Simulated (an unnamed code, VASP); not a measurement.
# Cross-check of Cu2O (Cuprite) between VASP and the unnamed code, part 2 of 3

Aim: how closely do two programs agree when they are given the same cell, functional and k mesh? The cell is taken from a series of runs on this material, whose earlier steps may have relaxed, scaled, displaced or heated it; both programs get it as it stands.

VASP 6.6.1 and the unnamed code.

So far: The starting structure; VASP: zone-centre phonons, PBEsol.

**2. VASP: zone-centre phonons, PBEsol (continued)**

Level of this step: PBEsol, no spin polarisation; plane waves and PAW (O, Cu) (VASP).

From OUTCAR (step 2):

```text
ion  position               nearest neighbor table
   1  0.000  0.000  0.000-   3 1.85   4 1.85   5 1.85   6 1.85
   2  0.500  0.500  0.500-   3 1.85   4 1.85   5 1.85   6 1.85
   3  0.250  0.250  0.250-   1 1.85   2 1.85
   4  0.250  0.750  0.750-   1 1.85   2 1.85
   5  0.750  0.750  0.250-   1 1.85   2 1.85
   6  0.750  0.250  0.750-   1 1.85   2 1.85

  LATTYP: Found a simple cubic cell.
 ALAT       =     4.2776429997

 Subroutine GETGRP returns: Found 48 space group operations
 (whereof 24 operations were pure point group operations)

The static configuration has the point symmetry T_d .
 The point group associated with its full space group is O_h .

 Found     35 irreducible k-points:

   k-points           NKPTS =     35   k-points in BZ     NKDIM =     35   number of bands    NBANDS=     34

   dimension x,y,z NGX =    36 NGY =   36 NGZ =   36
   dimension x,y,z NGXF=    72 NGYF=   72 NGZF=   72

   ENCUT  =  600.0 eV  44.10 Ry    6.64 a.u.   8.54  8.54  8.54*2*pi/ulx,y,z

   NELECT =      56.0000    total number of electrons

 k-points in reciprocal lattice and weights: Automatic mesh
   0.00000000  0.00000000  0.00000000       0.002
   0.12500000  0.00000000  0.00000000       0.012
   0.25000000  0.00000000  0.00000000       0.012
   0.37500000  0.00000000  0.00000000       0.012
   0.50000000  0.00000000  0.00000000       0.006
   0.12500000  0.12500000  0.00000000       0.023
   0.25000000  0.12500000  0.00000000       0.047
   0.37500000  0.12500000  0.00000000       0.047
   0.50000000  0.12500000  0.00000000       0.023
[...]
0.50000000  0.50000000  0.37500000       0.012
   0.50000000  0.50000000  0.50000000       0.002

 average (electrostatic) potential at core
       1 -72.1106       2 -72.1106       3 -66.0200       4 -66.0200       5 -66.0200
       6 -66.0200

  Total       -1.9263170     -1.9263170     -1.9263170      0.0000000     -0.0000000      0.0000000
  in kB      -39.4298136    -39.4298136    -39.4298136      0.0000000     -0.0000000      0.0000000
  external PRESSURE =     -39.4298136 kB  Pullay stress =       0.0000000 kB

  energy-cutoff  :      600.00
  volume of cell :       78.27
[...]
2    -0.40491     0.82852    -0.40491
    3     0.40491    -0.40491     0.82852

 Eigenvectors and eigenvalues of the dynamical matrix
 ----------------------------------------------------

   1 f  =   18.559403 THz   116.612167 2PiTHz  619.075042 cm-1    76.755488 meV
             X         Y         Z           dx          dy          dz
      0.000000  0.000000  0.000000     0.344232    0.485141    0.184829
      2.138821  2.138821  2.138821     0.344232    0.485141    0.184829
      1.069411  1.069411  1.069411    -0.221526   -0.228332   -0.213826
      1.069411  3.208232  3.208232     0.049181   -0.089243   -0.074737
      3.208232  3.208232  1.069411    -0.146844   -0.153650    0.121288
      3.208232  1.069411  3.208232    -0.025501   -0.014561   -0.017801

   2 f  =   18.559403 THz   116.612167 2PiTHz  619.075042 cm-1    76.755488 meV
             X         Y         Z           dx          dy          dz
      0.000000  0.000000  0.000000    -0.391305    0.388201   -0.290172
      2.138821  2.138821  2.138821    -0.391305    0.388201   -0.290172
      1.069411  1.069411  1.069411     0.078152    0.040499    0.073267
      1.069411  3.208232  3.208232     0.117761   -0.117611   -0.084843
      3.208232  3.208232  1.069411    -0.039094   -0.076747    0.072012
      3.208232  1.069411  3.208232     0.235007   -0.234857    0.230122

   3 f  =   18.559403 THz   116.612167 2PiTHz  619.075042 cm-1    76.755488 meV
             X         Y         Z           dx          dy          dz
      0.000000  0.000000  0.000000     0.341181   -0.044247   -0.519286
      2.138821  2.138821  2.138821     0.341181   -0.044247   -0.519286
      1.069411  1.069411  1.069411     0.028441    0.047059    0.070005
      1.069411  3.208232  3.208232    -0.199258    0.184915    0.207861
      3.208232  3.208232  1.069411    -0.181380   -0.162762    0.189983
      3.208232  1.069411  3.208232     0.010563   -0.024906    0.052127

   4 f  =   15.186311 THz    95.418409 2PiTHz  506.560824 cm-1    62.805509 meV
             X         Y         Z           dx          dy          dz
      0.000000  0.000000  0.000000    -0.646661    0.272245   -0.087821
      2.138821  2.138821  2.138821     0.646661   -0.272245    0.087821
      1.069411  1.069411  1.069411    -0.000000   -0.000000   -0.000000
      1.069411  3.208232  3.208232     0.000000   -0.000000   -0.000000
      3.208232  3.208232  1.069411     0.000000    0.000000    0.000000
      3.208232  1.069411  3.208232     0.000000    0.000000    0.000000

   5 f  =   15.186311 THz    95.418409 2PiTHz  506.560824 cm-1    62.805509 meV
             X         Y         Z           dx          dy          dz
      0.000000  0.000000  0.000000    -0.129520   -0.472210   -0.510139
      2.138821  2.138821  2.138821     0.129520    0.472210    0.510139
      1.069411  1.069411  1.069411     0.000000   -0.000000    0.000000
      1.069411  3.208232  3.208232    -0.000000   -0.000000    0.000000
      3.208232  3.208232  1.069411     0.000000   -0.000000    0.000000
      3.208232  1.069411  3.208232    -0.000000   -0.000000    0.000000

   6 f  =   15.186311 THz    95.418409 2PiTHz  506.560824 cm-1    62.805509 meV
             X         Y         Z           dx          dy          dz
      0.000000  0.000000  0.000000    -0.255057   -0.450445    0.481711
      2.138821  2.138821  2.138821     0.255057    0.450445   -0.481711
      1.069411  1.069411  1.069411     0.000000    0.000000   -0.000000
      1.069411  3.208232  3.208232    -0.000000    0.000000    0.000000
      3.208232  3.208232  1.069411    -0.000000   -0.000000    0.000000
      3.208232  1.069411  3.208232     0.000000    0.000000   -0.000000

   7 f  =   10.206791 THz    64.131159 2PiTHz  340.461900 cm-1    42.211877 meV
             X         Y         Z           dx          dy          dz
      0.000000  0.000000  0.000000     0.000000   -0.000000    0.000000
      2.138821  2.138821  2.138821     0.000000   -0.000000    0.000000
      1.069411  1.069411  1.069411     0.288675    0.288675    0.288675
      1.069411  3.208232  3.208232     0.288675   -0.288675   -0.288675
      3.208232  3.208232  1.069411    -0.288675   -0.288675    0.288675
      3.208232  1.069411  3.208232    -0.288675    0.288675   -0.288675

   8 f  =    4.422026 THz    27.784406 2PiTHz  147.502894 cm-1    18.288020 meV
             X         Y         Z           dx          dy          dz
      0.000000  0.000000  0.000000    -0.153067    0.174491    0.053542
      2.138821  2.138821  2.138821    -0.153067    0.174491    0.053542
      1.069411  1.069411  1.069411     0.353230   -0.180162    0.016790
      1.069411  3.208232  3.208232    -0.279332    0.244446    0.441398
      3.208232  3.208232  1.069411     0.204705   -0.328687   -0.042639
      3.208232  1.069411  3.208232    -0.130807    0.095921   -0.467247

   9 f  =    4.422026 THz    27.784406 2PiTHz  147.502894 cm-1    18.288020 meV
             X         Y         Z           dx          dy          dz
      0.000000  0.000000  0.000000     0.146124    0.075282    0.172405
      2.138821  2.138821  2.138821     0.146124    0.075282    0.172405
      1.069411  1.069411  1.069411     0.308269    0.423628    0.265474
      1.069411  3.208232  3.208232    -0.378815    0.018279   -0.139876
      3.208232  3.208232  1.069411    -0.169983   -0.054624   -0.348708
      3.208232  1.069411  3.208232     0.099437   -0.459973    0.056642

  10 f  =    4.422026 THz    27.784406 2PiTHz  147.502894 cm-1    18.288020 meV
             X         Y         Z           dx          dy          dz
      0.000000  0.000000  0.000000    -0.109368   -0.143628    0.155412
      2.138821  2.138821  2.138821    -0.109368   -0.143628    0.155412
      1.069411  1.069411  1.069411     0.042746    0.098534   -0.388420
      1.069411  3.208232  3.208232     0.010055    0.401921   -0.085033
      3.208232  3.208232  1.069411    -0.388368   -0.332580    0.313390
      3.208232  1.069411  3.208232     0.441169   -0.029193    0.010003

  11 f  =    2.318565 THz    14.567971 2PiTHz   77.338992 cm-1     9.588809 meV
             X         Y         Z           dx          dy          dz
      0.000000  0.000000  0.000000     0.000000   -0.000000   -0.000000
      2.138821  2.138821  2.138821     0.000000   -0.000000   -0.000000
      1.069411  1.069411  1.069411     0.218182    0.189735   -0.407918
      1.069411  3.208232  3.208232     0.218182   -0.189735    0.407918
      3.208232  3.208232  1.069411    -0.218182   -0.189735   -0.407918
      3.208232  1.069411  3.208232    -0.218182    0.189735    0.407918

  12 f  =    2.318565 THz    14.567971 2PiTHz   77.338992 cm-1     9.588809 meV
             X         Y         Z           dx          dy          dz
      0.000000  0.000000  0.000000    -0.000000   -0.000000    0.000000
      2.138821  2.138821  2.138821     0.000000   -0.000000    0.000000
      1.069411  1.069411  1.069411     0.345055   -0.361479    0.016424
      1.069411  3.208232  3.208232     0.345055    0.361479   -0.016424
      3.208232  3.208232  1.069411    -0.345055    0.361479    0.016424
      3.208232  1.069411  3.208232    -0.345055   -0.361479   -0.016424

  13 f  =    2.031061 THz    12.761532 2PiTHz   67.748898 cm-1     8.399789 meV
             X         Y         Z           dx          dy          dz
      0.000000  0.000000  0.000000     0.000000    0.000000    0.000000
      2.138821  2.138821  2.138821     0.000000    0.000000    0.000000
      1.069411  1.069411  1.069411    -0.041243   -0.389216    0.430459
      1.069411  3.208232  3.208232     0.041243    0.029842    0.011401
      3.208232  3.208232  1.069411    -0.400617   -0.029842   -0.430459
      3.208232  1.069411  3.208232     0.400617    0.389216   -0.011401
    [... 43 further lines ...]
      3.208232  3.208232  1.069411     0.399258    0.248700    0.003839
      3.208232  1.069411  3.208232     0.400652    0.250951    0.001588

 MACROSCOPIC STATIC DIELECTRIC TENSOR IONIC CONTRIBUTION
 ------------------------------------------------------
           0.876096    -0.000000    -0.000000
          -0.000000     0.876096     0.000000
          -0.000000     0.000000     0.876096
 ------------------------------------------------------

 ELASTIC MODULI CONTR FROM IONIC RELAXATION (kBar)
 Direction    XX          YY          ZZ          XY          YZ          ZX
 --------------------------------------------------------------------------------
 XX          -0.0000      0.0000      0.0000      0.0000      0.0000      0.0000
 YY           0.0000     -0.0000      0.0000     -0.0000      0.0000      0.0000
 ZZ           0.0000      0.0000     -0.0000      0.0000     -0.0000     -0.0000
 XY           0.0000     -0.0000      0.0000   -565.3519     -0.0000     -0.0000
 YZ           0.0000      0.0000     -0.0000     -0.0000   -565.3519      0.0000
 ZX           0.0000      0.0000     -0.0000     -0.0000      0.0000   -565.3519
 --------------------------------------------------------------------------------

 PIEZOELECTRIC TENSOR IONIC CONTR  for field in x, y, z        (C/m^2)
          XX          YY          ZZ          XY          YZ          ZX
  --------------------------------------------------------------------------------
  x     0.00000    -0.00000     0.00000     0.00000    -0.00000    -0.00000
  y     0.00000    -0.00000     0.00000     0.00000    -0.00000    -0.00000
  z     0.00000    -0.00000    -0.00000    -0.00000    -0.00000    -0.00000
```

This run has no spin polarisation, so a moment on Cu, if there is one, isn't seen. With a direct gap this small, the dielectric response converges slowly with the mesh, so tensor and charges are uncertain; a mesh that holds the point of the least gap tends to give too large a tensor.

(Continued in part 3 of 3.)

[Lines on the potential files, build, host, timing and source positions are cut from VASP's logs without a mark.]

[Logs are printed without paths, hosts, clocks, repeated set-up lines and the standing remarks that a program may print on its own settings, such as how far it seeks lower states.]

[Hosts, paths, dates, database ids (printed as entryN), source tags and the programs' standing remarks are cut or masked in the printed files.]

[VASP runs that did not converge can be left out without a line of their own.]
